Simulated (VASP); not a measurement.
# Zn26S27 (a cell with a defect) in VASP: further runs

Runs on Zn26S27 (a cell with a defect). Level: PBE. Tasks: single point.

Everything below comes from runs of VASP 6.6.1. Logs are shortened: lines on timing, memory, paths and dates and some standing lists are left out, and cuts for length are marked.

## (1) The cell of the first run

The cell holds a defect, 53 atoms: a = 11.548 Å, b = 11.548 Å, c = 11.548 Å, α = 60.00°, β = 60.00°, γ = 60.00°.

## (2) Single point, PBE

Contents of INCAR:

```
SYSTEM = Zn26S27
ALGO = Normal ; EDIFF = 1E-6
ENCUT = 400 ; GGA = PE
GGA_COMPAT = .False. ; ISIF = 2
ISMEAR = -1 ; LASPH = .True.
LCHARG = .False. ; LREAL = Auto
LWAVE = .False. ; NBANDS = 269
NELECT = 476.0 ; NELM = 120
PREC = Accurate ; SIGMA = 0.01
```

Contents of KPOINTS:

```
Automatic mesh
0
Gamma
  1 1 1
  0.25 0.25 0.25
```

Contents of POSCAR:

```
Zn26S27
1.0
    0.0000000000      8.1654911300      8.1654911300
    8.1654911300      0.0000000000      8.1654911300
    8.1654911300      8.1654911300      0.0000000000
Zn S
26 27
Direct
   -0.0043777526      0.0031370434     -0.0046616302
   -0.0035926804      0.0041468418      0.3360323288
   -0.1302257859      0.0829318763      0.6838580082
    0.0043396655      0.3343283896     -0.0024004067
    0.0082254085      0.3383647666      0.3262646983
    0.0085986867      0.3373176771      0.6635356543
    0.0013315794      0.6768600825     -0.0096771889
    0.0009615466      0.6681129663      0.3323952542
    0.0024017539      0.6742127831      0.6661112496
    0.3294054157     -0.0017376787      0.0022021945
    0.3279843744     -0.0018447757      0.3450297668
    0.3267336229     -0.0016832423      0.6610923231
    0.3482069180      0.3307344846     -0.0078614377
    0.3374583912      0.3309416981      0.3330938038
    0.3495081257      0.3303340187      0.6634022882
    0.3343441266      0.6650201333     -0.0025809838
    0.3345645052      0.6649350803      0.3362959381
    0.3454874245      0.6778244458      0.6547576153
    0.6542405613     -0.0008869644      0.0128247644
    0.6643899814     -0.0020101057      0.3347319171
    0.6522858105     -0.0017907067      0.6659806389
    0.6662388598      0.3256255451     -0.0030020852
    0.6674595457      0.3254529284      0.3442952733
    0.6645622919      0.6615732494      0.0029478325
    0.6658758075      0.6591292446      0.3455301041
    0.6658587847      0.6577828467      0.6617205155
    0.2579065933      0.2507095982      0.2440517010
    0.2584450177      0.2507429703      0.5831200382
    0.2538816670      0.2494200860      0.9161024586
    0.2525722540      0.5834511880      0.2493132951
    0.2528205551      0.5846024353      0.5854947270
    0.2520232362      0.5850572150      0.9118812796
    0.2474789903      0.9167985588      0.2534160490
    0.2348244545      0.9213972412      0.5876498944
    0.2468228754      0.9167849038      0.9161290951
    0.5885200196      0.2481956036      0.2495198351
    0.5948719339      0.2413756219      0.5891202897
    0.5920564266      0.2422207640      0.9112308594
    0.5855916593      0.5788814689      0.2531248234
    0.5872138520      0.5694255772      0.5872494898
    0.5852712254      0.5786934215      0.9161761223
    0.5794945980      0.9108090232      0.2582795041
    0.5784606124      0.9098720312      0.5842814503
    0.5793617830      0.9116702696      0.9209689142
    0.9206645235      0.2538643380      0.2477147997
    0.9196959351      0.2816740553      0.5674549058
    0.9196279661      0.2532088967      0.9144242375
    0.9195982067      0.5917678341      0.2412666879
    0.9195493425      0.5909922530      0.5824927030
    0.9168509133      0.5859130729      0.9161751425
    0.9165367864      0.9201155057      0.2484980962
    0.9043808734      0.9267664222      0.5868192034
    0.9043227630      0.9289794550      0.9111898331
```

Potentials or basis: VASP PAW PBE potentials, release 64 (Zn, S).

On the command line:

```console
$ cat potpaw_PBE.64/Zn/POTCAR potpaw_PBE.64/S/POTCAR > POTCAR
$ mpirun -np 1 vasp_std > vasp.out
```

OUTCAR:

```text
SYSTEM = Zn26S27
   EDIFF = 1E-6
   ENCUT = 400
   GGA = PE
   ISIF = 2
   ISMEAR = -1
   LASPH = .True.
   LREAL = Auto
   NELECT = 476.0
   NELM = 120
   PREC = Accurate

 ion  position               nearest neighbor table
   1  0.996  0.003  0.995-  53 2.36  47 2.36  35 2.37  51 2.39
   2  0.996  0.004  0.336-  45 2.36  52 2.37  33 2.37  51 2.37
   3  0.870  0.083  0.684-  46 2.21  52 2.35  53 2.43
   4  0.004  0.334  0.998-  47 2.35  29 2.35  45 2.36  50 2.37
   5  0.008  0.338  0.326-  46 2.29  27 2.35  45 2.36  48 2.39
   6  0.009  0.337  0.664-  46 2.28  28 2.36  47 2.37  49 2.39
   7  0.001  0.677  0.990-  50 2.36  32 2.37  48 2.37  53 2.38
   8  0.001  0.668  0.332-  48 2.35  49 2.36  30 2.37  51 2.38
   9  0.002  0.674  0.666-  49 2.35  50 2.36  31 2.36  52 2.39
[... 30 lines left out ...]
  40  0.587  0.569  0.587-  26 2.28  25 2.28  18 2.30
  41  0.585  0.579  0.916-  24 2.35  16 2.37  22 2.39  26 2.40
  42  0.579  0.911  0.258-  19 2.32  20 2.34  11 2.37  25 2.37
  43  0.578  0.910  0.584-  21 2.30  20 2.35  12 2.37  26 2.38
  44  0.579  0.912  0.921-  10 2.36  24 2.36  19 2.40  21 2.41
  45  0.921  0.254  0.248-   2 2.36   4 2.36   5 2.36  23 2.39
  46  0.920  0.282  0.567-   3 2.21   6 2.28   5 2.29
  47  0.920  0.253  0.914-   4 2.35   1 2.36   6 2.37  22 2.39
  48  0.920  0.592  0.241-   8 2.35   7 2.37   5 2.39  25 2.40
  49  0.920  0.591  0.582-   9 2.35   8 2.36   6 2.39  26 2.40
  50  0.917  0.586  0.916-   7 2.36   9 2.36   4 2.37  24 2.38
  51  0.917  0.920  0.248-   2 2.37   8 2.38  20 2.38   1 2.39
  52  0.904  0.927  0.587-   3 2.35   2 2.37  21 2.38   9 2.39
  53  0.904  0.929  0.911-   1 2.36  19 2.37   7 2.38   3 2.43

  LATTYP: Found a face centered cubic cell.
 ALAT       =    16.3309822600

  Lattice vectors:

 A1 = (   0.0000000000,   8.1654911300,   8.1654911300)
 A2 = (   8.1654911300,   0.0000000000,   8.1654911300)
 A3 = (   8.1654911300,   8.1654911300,   0.0000000000)

Analysis of symmetry for initial positions (statically):
=====================================================================
 Subroutine PRICEL returns:
 Original cell was already a primitive cell.

 Routine SETGRP: Setting up the symmetry group for a
 face centered cubic supercell.

 Subroutine GETGRP returns: Found  1 space group operations
 (whereof  1 operations were pure point group operations)
 out of a pool of 48 trial point group operations.

The static configuration has the point symmetry C_1 .

Analysis of symmetry for dynamics (positions and initial velocities):
=====================================================================
 Subroutine PRICEL returns:
 Original cell was already a primitive cell.

[... 195 lines left out ...]
   ISYM   =      2    0-nonsym 1-usesym 2-fastsym
   POTIM  = 0.5000    time-step for ionic-motion
   TEBEG  =    0.0;   TEEND  =   0.0 temperature during run
   PSTRESS=    0.0 pullay stress
   NELECT =     476.0000    total number of electrons
   NUPDOWN=      -1.0000    fix difference up-down
   EMIN   =  10.00;   EMAX   =-10.00  energy-range for DOS
   EFERMI =   0.00;   METHOD = LEGACY
   ISMEAR =    -1;   SIGMA  =   0.01  broadening in eV -4-tet -1-fermi 0-gaus
   EFERMI_NEDOS =   21; number of points for ismear=-14 and -15
   IALGO  =     38    algorithm
   IMIX   =      4    mixing-type and parameters
     AMIX     =   0.40;   BMIX     =  1.00
     AMIX_MAG =   1.60;   BMIX_MAG =  1.00
  volume/ion in A,a.u.               =      20.54       138.64
  Fermi-wavevector in a.u.,A,eV,Ry     =   1.242467  2.347922 21.003641  1.543724
  Thomas-Fermi vector in A             =   2.376820
   LORBIT       =      0    0 simple, 1 ext, 2 COOP (PROOUT), +10 PAW based schemes
   GGA     = PE    functional components
   LHFCALC =     F    Hartree Fock is set to
   AEXX    =    0.0000 exact exchange contribution
   IVDW    =     0    specifies the selected vdW correction
   LEPSILON=     F    determine dielectric tensor
   LRPA    =     F    only Hartree local field effects (RPA)
 non-spin polarized calculation
  energy-cutoff  :      400.00
  volume of cell :     1088.87
 maximum number of plane-waves:     19789
 NGX is ok and might be reduce to    80
   NGX = 37   NGY = 37   NGZ = 37

 number of electron     475.9999922 magnetization

 Free energy of the ion-electron system (eV)
  ---------------------------------------------------
  ext. energy  EPLUGINS =         0.00000000
  ---------------------------------------------------
  free energy    TOTEN  =      -172.55013768 eV

  energy without entropy =     -172.55013768  energy(sigma->0) =     -172.55013768

 E-fermi :   2.4333     XC(G=0):  -9.4664

 val. band max:        2.1708874813   @ k =   0.2500   0.2500   0.2500
 cond. band min:       4.1801096563   @ k =   0.2500   0.0000   0.0000
 fundamental gap:      2.0092221750
 Fermi energy:         2.4332714800

 k-point     1 :       0.2500    0.2500    0.2500
  band No.  band energies     occupation
      1     -11.1009      2.00000
      2     -10.7466      2.00000
      3     -10.6029      2.00000
      4     -10.5804      2.00000
      5     -10.5570      2.00000
      6     -10.5036      2.00000
[... 1001 lines left out ...]
    249       5.7231      0.00000
    250       5.7770      0.00000
 [bands above 250 left out]

------------------------ aborting loop because EDIFF is reached ----------------------------------------

  FORCE on cell =-STRESS in cart. coord.  units (eV):
  Direction    XX          YY          ZZ          XY          YZ          ZX
  --------------------------------------------------------------------------------------
  -------------------------------------------------------------------------------------
  Total       16.1278663     15.5600022     18.2915029      1.3354869      1.0165596      0.0882913
  in kB       23.7307010     22.8951402     26.9142972      1.9650485      1.4957758      0.1299127
  external PRESSURE =      24.5133795 kB  Pullay stress =       0.0000000 kB

 VOLUME and BASIS-vectors are now :
 -----------------------------------------------------------------------------
  energy-cutoff  :      400.00
  volume of cell :     1088.87
      direct lattice vectors                 reciprocal lattice vectors
     0.000000000  8.165491130  8.165491130    -0.061233304  0.061233304  0.061233304
     8.165491130  0.000000000  8.165491130     0.061233304 -0.061233304  0.061233304
     8.165491130  8.165491130  0.000000000     0.061233304  0.061233304 -0.061233304

 POSITION                                       TOTAL-FORCE (eV/Angst)
 -----------------------------------------------------------------------------------
      8.15304     16.25717      8.15536         0.047833      0.023964      0.061188
      2.77773     10.88002      8.17002         0.008215      0.009186      0.060460
      6.26122     12.68617      7.77931        -0.396060      0.644110      0.163314
     10.87585      8.18133      2.76539         0.028946      0.031727      0.021879
      5.42703      2.73128      2.83008         0.033826      0.054457      0.015316
      8.17246      5.48831      2.82458        -0.023923      0.002423      0.011684
[... 45 lines left out ...]
     12.35917     12.17638     14.95222        -0.061332     -0.074559     -0.074746
     15.02589     14.82455     14.96981        -0.029610     -0.016893     -0.015423
 -----------------------------------------------------------------------------------
    total drift:                                0.011294     -0.004958     -0.003646

  FREE ENERGIE OF THE ION-ELECTRON SYSTEM (eV)
  ---------------------------------------------------
  free  energy   TOTEN  =      -172.5501376835 eV

  energy  without entropy=     -172.5501376835  energy(sigma->0) =     -172.55013768
```

Run time: 53 min. Hardware: 1 thread of Intel Xeon Platinum 8488C (Sapphire Rapids), shared host; peak memory 1.2 GiB.

What came out:

```yaml
Free_energy: -172.5501 eV
Largest_force: 0.774 eV/Å
```

Forces on the atoms (eV/Å):
```
Zn   0.048  0.024  0.061
Zn   0.008  0.009  0.060
Zn  -0.396  0.644  0.163
Zn   0.029  0.032  0.022
Zn   0.034  0.054  0.015
Zn  -0.024  0.002  0.012
Zn  -0.009  0.044  0.023
Zn   0.025  0.023  0.033
Zn  -0.007  0.049  0.020
Zn   0.033  0.020  0.044
Zn   0.028  0.019  0.047
Zn   0.028  0.020  0.039
Zn   0.056  0.021  0.025
Zn   0.022  0.027  0.023
Zn   0.008  0.022  0.045
Zn   0.024  0.024  0.024
Zn   0.029  0.032  0.029
Zn   0.033  0.014  0.046
Zn   0.085 -0.037  0.014
Zn   0.032  0.013  0.036
Zn   0.098 -0.029  0.073
Zn   0.031  0.009 -0.008
Zn   0.064  0.029 -0.007
Zn   0.043  0.015  0.031
Zn   0.024  0.021  0.038
Zn   0.024  0.019  0.027
S   -0.004 -0.023 -0.050
S   -0.047 -0.045 -0.070
S   -0.028 -0.041 -0.036
S   -0.027 -0.025 -0.029
S   -0.052 -0.051 -0.055
S   -0.012 -0.020 -0.036
S   -0.040 -0.036 -0.028
S    0.049 -0.031 -0.032
S   -0.025 -0.021 -0.018
S   -0.030 -0.043 -0.035
S   -0.004 -0.078 -0.026
S    0.046 -0.055  0.040
S   -0.037 -0.039 -0.027
S    0.013  0.026 -0.018
S   -0.014 -0.025 -0.014
S   -0.024 -0.032 -0.012
S   -0.005 -0.013 -0.017
S   -0.025 -0.037 -0.011
S   -0.023 -0.050 -0.059
S    0.120 -0.205 -0.080
S   -0.006 -0.030 -0.047
S   -0.009 -0.033 -0.042
S   -0.032 -0.046 -0.054
S   -0.023 -0.035 -0.047
S   -0.040 -0.041 -0.039
S   -0.061 -0.075 -0.075
S   -0.030 -0.017 -0.015
```

Levels at points of the mesh, in eV from the Fermi level:
```
           k point  band 234  band 235  band 236  band 237  band 238  band 239  band 240  band 241  band 242  band 243
(0.25, 0.25, 0.25)     -0.89     -0.84     -0.81     -0.49     -0.26      1.76      2.47      2.65      2.88      2.99
```

Caveat: the k points lie up to 0.67 Å⁻¹ apart; the cell carries a net charge on a neutralising background, which shifts energy and pressure; the cell is charged against a uniform background, so pressure and absolute levels hang on convention.

[end of part 1 of 2]
